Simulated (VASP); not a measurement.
# BaTe (Fm-3m) in VASP: notebook

Runs on BaTe. Level: LDA. Tasks: single point, relaxation of cell and atoms.

All numbers are computed with VASP 6.6.1; they aren't measurements. Logs are shortened: lines on timing, memory, paths and dates and some standing lists are left out, and cuts for length are marked.

**1. The cell of the first run**

It takes space group Fm-3m (No. 225, cubic). The conventional cell has a = 6.865 Å, b = 6.865 Å, c = 6.865 Å, α = 90.00°, β = 90.00°, γ = 90.00°. Ba (site symmetry m-3m) has 6 Te at 3.43 Å within 4.5 Å. Te (site symmetry m-3m) has 6 Ba at 3.43 Å within 4.5 Å.

**2. Single point, LDA**

INCAR reads:

```
PREC = Accurate ; ENCUT = 520
EDIFF = 1E-7 ; ISMEAR = -1
SIGMA = 0.01 ; LREAL = False
LASPH = True ; NELM = 60
ALGO = Normal ; ISIF = 2
LWAVE = False ; LCHARG = False
GGA = CA ; NBANDS = 15
```

KPOINTS reads:

```
Automatic mesh
0
Gamma
  7 7 7
```

POSCAR reads:

```
BaTe
1.0
    0.0000000000      3.4322675656      3.4322675656
    3.4322675656      0.0000000000      3.4322675656
    3.4322675656      3.4322675656      0.0000000000
Ba Te
1 1
Direct
    0.0000000000      0.0000000000      0.0000000000
    0.5000000000      0.5000000000      0.5000000000
```

Potentials or basis: VASP PAW LDA potentials, release 64 (Ba_sv, Te).

The run is started by

```
cat potpaw_LDA.64/Ba_sv/POTCAR potpaw_LDA.64/Te/POTCAR > POTCAR
mpirun -np 1 vasp_std > vasp.out
```

OUTCAR:

```text
PREC = Accurate
   ENCUT = 520
   EDIFF = 1E-7
   ISMEAR = -1
   LREAL = False
   LASPH = True
   NELM = 60
   ISIF = 2
   GGA = CA

 ion  position               nearest neighbor table
   1  0.000  0.000  0.000-   2 3.43   2 3.43   2 3.43   2 3.43   2 3.43   2 3.43
   2  0.500  0.500  0.500-   1 3.43   1 3.43   1 3.43   1 3.43   1 3.43   1 3.43

  LATTYP: Found a face centered cubic cell.
 ALAT       =     6.8645351312

  Lattice vectors:

 A1 = (   0.0000000000,   3.4322675656,   3.4322675656)
 A2 = (   3.4322675656,   0.0000000000,   3.4322675656)
 A3 = (   3.4322675656,   3.4322675656,   0.0000000000)

Analysis of symmetry for initial positions (statically):
=====================================================================
 Subroutine PRICEL returns:
 Original cell was already a primitive cell.

 Routine SETGRP: Setting up the symmetry group for a
 face centered cubic supercell.

 Subroutine GETGRP returns: Found 48 space group operations
 (whereof 48 operations were pure point group operations)
 out of a pool of 48 trial point group operations.

The static configuration has the point symmetry O_h .

Analysis of symmetry for dynamics (positions and initial velocities):
=====================================================================
 Subroutine PRICEL returns:
 Original cell was already a primitive cell.

 Routine SETGRP: Setting up the symmetry group for a
 face centered cubic supercell.

 Subroutine GETGRP returns: Found 48 space group operations
 (whereof 48 operations were pure point group operations)
 out of a pool of 48 trial point group operations.

The dynamic configuration has the point symmetry O_h .

 Subroutine INISYM returns: Found 48 space group operations
 (whereof 48 operations are pure point group operations),
 and found     1 'primitive' translations

----------------------------------------------------------------------------------------

                                     Primitive cell

  volume of cell :      80.8674

  direct lattice vectors                    reciprocal lattice vectors
     0.000000000  3.432267566  3.432267566    -0.145676288  0.145676288  0.145676288
     3.432267566  0.000000000  3.432267566     0.145676288 -0.145676288  0.145676288
     3.432267566  3.432267566  0.000000000     0.145676288  0.145676288 -0.145676288

  length of vectors
     4.853959341  4.853959341  4.853959341     0.252318733  0.252318733  0.252318733

  position of ions in fractional coordinates (direct lattice)
     0.000000000  0.000000000  0.000000000
     0.500000000  0.500000000  0.500000000

  ion indices of the primitive-cell ions
   primitive index   ion index
                 1           1
                 2           2

----------------------------------------------------------------------------------------

 KPOINTS: Automatic mesh

Automatic generation of k-mesh.
 Grid dimensions read from file:
 generate k-points for:    7    7    7

 Generating k-lattice:

  Cartesian coordinates                     Fractional coordinates (reciprocal lattice)
    -0.020810898  0.020810898  0.020810898     0.142857143  0.000000000  0.000000000
     0.020810898 -0.020810898  0.020810898     0.000000000  0.142857143  0.000000000
     0.020810898  0.020810898 -0.020810898     0.000000000  0.000000000  0.142857143

  Length of vectors
     0.036045533  0.036045533  0.036045533

  Shift w.r.t. Gamma in fractional coordinates (k-lattice)
     0.000000000  0.000000000  0.000000000

 Subroutine IBZKPT returns following result:
 ===========================================

 Found     20 irreducible k-points:

 Following reciprocal coordinates:
            Coordinates               Weight
  0.000000  0.000000  0.000000      1.000000
  0.142857  0.000000  0.000000      8.000000
  0.285714  0.000000  0.000000      8.000000
  0.428571  0.000000  0.000000      8.000000
  0.142857  0.142857  0.000000      6.000000
  0.285714  0.142857  0.000000     24.000000
[... 12 lines left out ...]
 -0.428571  0.428571  0.142857     24.000000
 -0.285714  0.428571  0.142857     24.000000
   k-points           NKPTS =     20   k-points in BZ     NKDIM =     20   number of bands    NBANDS=     15
   number of dos      NEDOS =    301   number of ions     NIONS =      2
   total plane-waves  NPLWV =  46656
   dimension x,y,z NGX =    36 NGY =   36 NGZ =   36
   dimension x,y,z NGXF=    72 NGYF=   72 NGZF=   72
   ions per type =               1   1
   NGX,Y,Z   is equivalent  to a cutoff of  12.33, 12.33, 12.33 a.u.
   NGXF,Y,Z  is equivalent  to a cutoff of  24.66, 24.66, 24.66 a.u.
 SYSTEM =  unknown system
   PREC   = accura    normal or accurate (medium, high low for compatibility)
   ISTART =      0    job   : 0-new  1-cont  2-samecut
   ICHARG =      2    charge: 1-file 2-atom 10-const
   ISPIN  =      1    spin polarized calculation?
   LNONCOLLINEAR =      F non collinear calculations
   LSORBIT =      F    spin-orbit coupling
   LASPH  =      T    aspherical Exc in radial PAW
   ENCUT  =  520.0 eV  38.22 Ry    6.18 a.u.   9.03  9.03  9.03*2*pi/ulx,y,z
   NELM   =     60;   NELMIN=  2; NELMDL= -5     # of ELM steps
   EDIFF  = 0.1E-06   stopping-criterion for ELM
   LREAL  =      F    real-space projection
   EDIFFG = 0.1E-05   stopping-criterion for IOM
   NSW    =      0    number of steps for IOM
   IBRION =     -1    ionic relax: 0-MD 1-quasi-New 2-CG
   NFREE  =      0    steps in history (QN), initial steepest desc. (CG)
   ISIF   =      2    stress and relaxation
   ISYM   =      2    0-nonsym 1-usesym 2-fastsym
   POTIM  = 0.5000    time-step for ionic-motion
   TEBEG  =    0.0;   TEEND  =   0.0 temperature during run
   PSTRESS=    0.0 pullay stress
   NELECT =      16.0000    total number of electrons
   NUPDOWN=      -1.0000    fix difference up-down
   EMIN   =  10.00;   EMAX   =-10.00  energy-range for DOS
   EFERMI =   0.00;   METHOD = LEGACY
   ISMEAR =    -1;   SIGMA  =   0.01  broadening in eV -4-tet -1-fermi 0-gaus
   EFERMI_NEDOS =   21; number of points for ismear=-14 and -15
   IALGO  =     38    algorithm
   IMIX   =      4    mixing-type and parameters
     AMIX     =   0.40;   BMIX     =  1.00
     AMIX_MAG =   1.60;   BMIX_MAG =  1.00
  volume/ion in A,a.u.               =      40.43       272.86
  Fermi-wavevector in a.u.,A,eV,Ry     =   0.953946  1.802696 12.381472  0.910013
  Thomas-Fermi vector in A             =   2.082647
   LORBIT       =      0    0 simple, 1 ext, 2 COOP (PROOUT), +10 PAW based schemes
   GGA     = CA    functional components
   LHFCALC =     F    Hartree Fock is set to
   AEXX    =    0.0000 exact exchange contribution
   IVDW    =     0    specifies the selected vdW correction
   LEPSILON=     F    determine dielectric tensor
   LRPA    =     F    only Hartree local field effects (RPA)
 non-spin polarized calculation
  energy-cutoff  :      520.00
  volume of cell :       80.87
 maximum number of plane-waves:      2197
   NGX = 17   NGY = 17   NGZ = 17

 number of electron      16.0000000 magnetization

 Free energy of the ion-electron system (eV)
  ---------------------------------------------------
  ext. energy  EPLUGINS =         0.00000000
  ---------------------------------------------------
  free energy    TOTEN  =        -9.61020492 eV

  energy without entropy =       -9.61020492  energy(sigma->0) =       -9.61020492

 E-fermi :   2.7019     XC(G=0):  -8.7726

 val. band max:        2.4727895788   @ k =   0.0000   0.0000   0.0000
 cond. band min:       3.7790427745   @ k =   0.4286   0.4286   0.0000
 fundamental gap:      1.3062531957
 Fermi energy:         2.7019212404

 k-point     1 :       0.0000    0.0000    0.0000
  band No.  band energies     occupation
      1     -24.3355      2.00000
      2      -9.5210      2.00000
      3      -9.5210      2.00000
      4      -9.5210      2.00000
      5      -7.2693      2.00000
      6       2.4728      2.00000
      7       2.4728      2.00000
      8       2.4728      2.00000
      9       5.2397      0.00000
     10       5.2397      0.00000
     11       5.2397      0.00000
     12       5.4001      0.00000
     13       5.9728      0.00000
     14       5.9728      0.00000
     15       9.3103      0.00000

 k-point     2 :       0.1429    0.0000    0.0000
  band No.  band energies     occupation
      1     -24.3319      2.00000
      2      -9.6563      2.00000
      3      -9.5236      2.00000
      4      -9.5236      2.00000
      5      -7.0730      2.00000
      6       1.7629      2.00000
      7       2.1299      2.00000
      8       2.1299      2.00000
      9       5.2875      0.00000
     10       5.5115      0.00000
     11       5.5115      0.00000
     12       6.2981      0.00000
     13       6.6094      0.00000
     14       6.6094      0.00000
     15       9.9962      0.00000

 k-point     3 :       0.2857    0.0000    0.0000
  band No.  band energies     occupation
      1     -24.3239      2.00000
      2      -9.9072      2.00000
      3      -9.5295      2.00000
      4      -9.5295      2.00000
      5      -6.6745      2.00000
      6       0.7296      2.00000
      7       1.5778      2.00000
      8       1.5778      2.00000
      9       5.5777      0.00000
     10       6.2205      0.00000
     11       6.2205      0.00000
     12       7.7397      0.00000
     13       8.0592      0.00000
     14       8.0592      0.00000
     15      10.8025      0.00000
[... 271 lines left out ...]
 k-point    19 :      -0.4286    0.4286    0.1429
  band No.  band energies     occupation
      1     -24.3113      2.00000
      2      -9.8144      2.00000
      3      -9.6570      2.00000
      4      -9.6524      2.00000
      5      -6.8358      2.00000
      6       1.1175      2.00000
      7       1.4994      2.00000
      8       1.7474      2.00000
      9       4.6514      0.00000
     10       7.1504      0.00000
     11       7.3033      0.00000
     12       8.2240      0.00000
     13       8.2761      0.00000
     14       8.6374      0.00000
     15      10.5640      0.00000

 k-point    20 :      -0.2857    0.4286    0.1429
  band No.  band energies     occupation
      1     -24.3107      2.00000
      2      -9.8073      2.00000
      3      -9.7266      2.00000
      4      -9.6324      2.00000
      5      -6.7381      2.00000
      6       0.9634      2.00000
      7       1.4299      2.00000
      8       1.5055      2.00000
      9       5.5085      0.00000
     10       6.3944      0.00000
     11       7.5565      0.00000
     12       7.9113      0.00000
     13       8.1323      0.00000
     14      10.1042      0.00000
     15      10.8445      0.00000

------------------------ aborting loop because EDIFF is reached ----------------------------------------

  FORCE on cell =-STRESS in cart. coord.  units (eV):
  Direction    XX          YY          ZZ          XY          YZ          ZX
  --------------------------------------------------------------------------------------
  -------------------------------------------------------------------------------------
  Total        0.2447313      0.2447313      0.2447313      0.0000000      0.0000000      0.0000000
  in kB        4.8487164      4.8487164      4.8487164      0.0000000      0.0000000      0.0000000
  external PRESSURE =       4.8487164 kB  Pullay stress =       0.0000000 kB

 VOLUME and BASIS-vectors are now :
 -----------------------------------------------------------------------------
  energy-cutoff  :      520.00
  volume of cell :       80.87
      direct lattice vectors                 reciprocal lattice vectors
     0.000000000  3.432267566  3.432267566    -0.145676288  0.145676288  0.145676288
     3.432267566  0.000000000  3.432267566     0.145676288 -0.145676288  0.145676288
     3.432267566  3.432267566  0.000000000     0.145676288  0.145676288 -0.145676288

 POSITION                                       TOTAL-FORCE (eV/Angst)
 -----------------------------------------------------------------------------------
      0.00000      0.00000      0.00000        -0.000000      0.000000     -0.000000
      3.43227      3.43227      3.43227         0.000000     -0.000000      0.000000
 -----------------------------------------------------------------------------------
    total drift:                                0.000000      0.000000      0.000000

  FREE ENERGIE OF THE ION-ELECTRON SYSTEM (eV)
  ---------------------------------------------------
  free  energy   TOTEN  =        -9.6102049237 eV

  energy  without entropy=       -9.6102049237  energy(sigma->0) =       -9.61020492
```

Run time: 34 s. Hardware: 1 thread of Intel Xeon 8259CL, shared host; peak memory 0.19 GiB.

What came out:

```
Free energy            : -9.6102 eV
Pressure               : 0.5 GPa
Band gap on the k mesh : 1.31 eV (least direct gap 1.69 eV)
```

Caveat: spin-orbit coupling is left out, which moves the levels of the heavy elements; an odd mesh through Γ misses points on the zone boundary, where band edges can lie.

**3. Relaxation of cell and atoms, LDA**

This run uses another cell than the first one, of 44.55 Å³/atom.

INCAR reads:

```
SYSTEM = BaTe
PREC     = Accurate       ! precision mode
ENCUT    = 600            ! plane-wave cutoff, eV
EDIFF    = 1E-7           ! SCF threshold, eV
ISMEAR   = -1             ! smearing method
SIGMA    = 0.01           ! smearing width, eV
LREAL    = .FALSE.        ! projectors in reciprocal space
LASPH    = .TRUE.         ! aspherical terms in the spheres
NELM     = 80             ! most SCF steps
ALGO     = Normal         ! electronic algorithm
ISIF     = 3              ! what is computed and relaxed
LWAVE    = .FALSE.        ! write WAVECAR
LCHARG   = .FALSE.        ! write CHGCAR
GGA      = CA             ! functional
IBRION   = 2              ! ionic algorithm
NSW      = 80             ! ionic steps
EDIFFG   = -0.01          ! ionic threshold
```

KPOINTS reads:

```
regular mesh
0
G
  7 7 7
  0 0 0
```

POSCAR reads:

```
BaTe
1.0
    0.0000000000      3.5449198000      3.5449198000
    3.5449198000      0.0000000000      3.5449198000
    3.5449198000      3.5449198000      0.0000000000
Ba Te
1 1
Direct
    0.0000000000      0.0000000000      0.0000000000
    0.5000000000      0.5000000000      0.5000000000
```

Potentials or basis: VASP PAW LDA potentials, release 64 (Ba_sv, Te).

The run is started by

```
cat potpaw_LDA.64/Ba_sv/POTCAR potpaw_LDA.64/Te/POTCAR > POTCAR
mpirun -np 1 vasp_std > vasp.out
```

Run time: 96 s. Hardware: 1 thread of Intel Xeon 8259CL, shared host; peak memory 0.22 GiB.

It converged, with:

```
Free energy                           : -9.6121 eV
Relaxed volume                        : 40.98 Å³/atom
Relaxed cell                          : a = 4.876 Å, b = 4.876 Å, c = 4.876 Å, α = 60.00°, β = 60.00°, γ = 60.00°
Space group after relaxing (to 0.1 Å) : Fm-3m (No. 225)
Energy gained by relaxing             : 29.1 meV/atom
Ionic steps                           : 3
Pressure after relaxing               : 0.0 GPa
Band gap on the k mesh                : 1.34 eV (least direct gap 1.72 eV)
```

The path:
| step | energy change (eV) | largest force (eV/Å) | pressure (GPa) | volume (Å³) |
| --- | --- | --- | --- | --- |
| 1 | 0.0000 | 0.0000 | -2.42 | 89.09 |
| 2 | -0.0559 | 0.0000 | 0.57 | 80.69 |
| 3 | -0.0581 | 0.0000 | 0.00 | 81.95 |

Final structure:
```yaml
crystal:
  lattice:
    - [0.00000, 3.44752, 3.44752]
    - [3.44752, 0.00000, 3.44752]
    - [3.44752, 3.44752, 0.00000]
  atoms:
    - { symbol: Ba, position: [0.00000, 0.00000, 0.00000] }
    - { symbol: Te, position: [0.50000, 0.50000, 0.50000] }
```

Levels at points of the mesh, in eV from the valence-band top:
```csv
k point,band 5,band 6,band 7,band 8,band 9,band 10,band 11,band 12
"(0.00, 0.00, 0.00)",-9.71,0.00,0.00,0.00,2.78,2.78,2.78,2.87
```

Caveat: spin-orbit coupling is left out, which moves the levels of the heavy elements; an odd mesh through Γ misses points on the zone boundary, where band edges can lie.
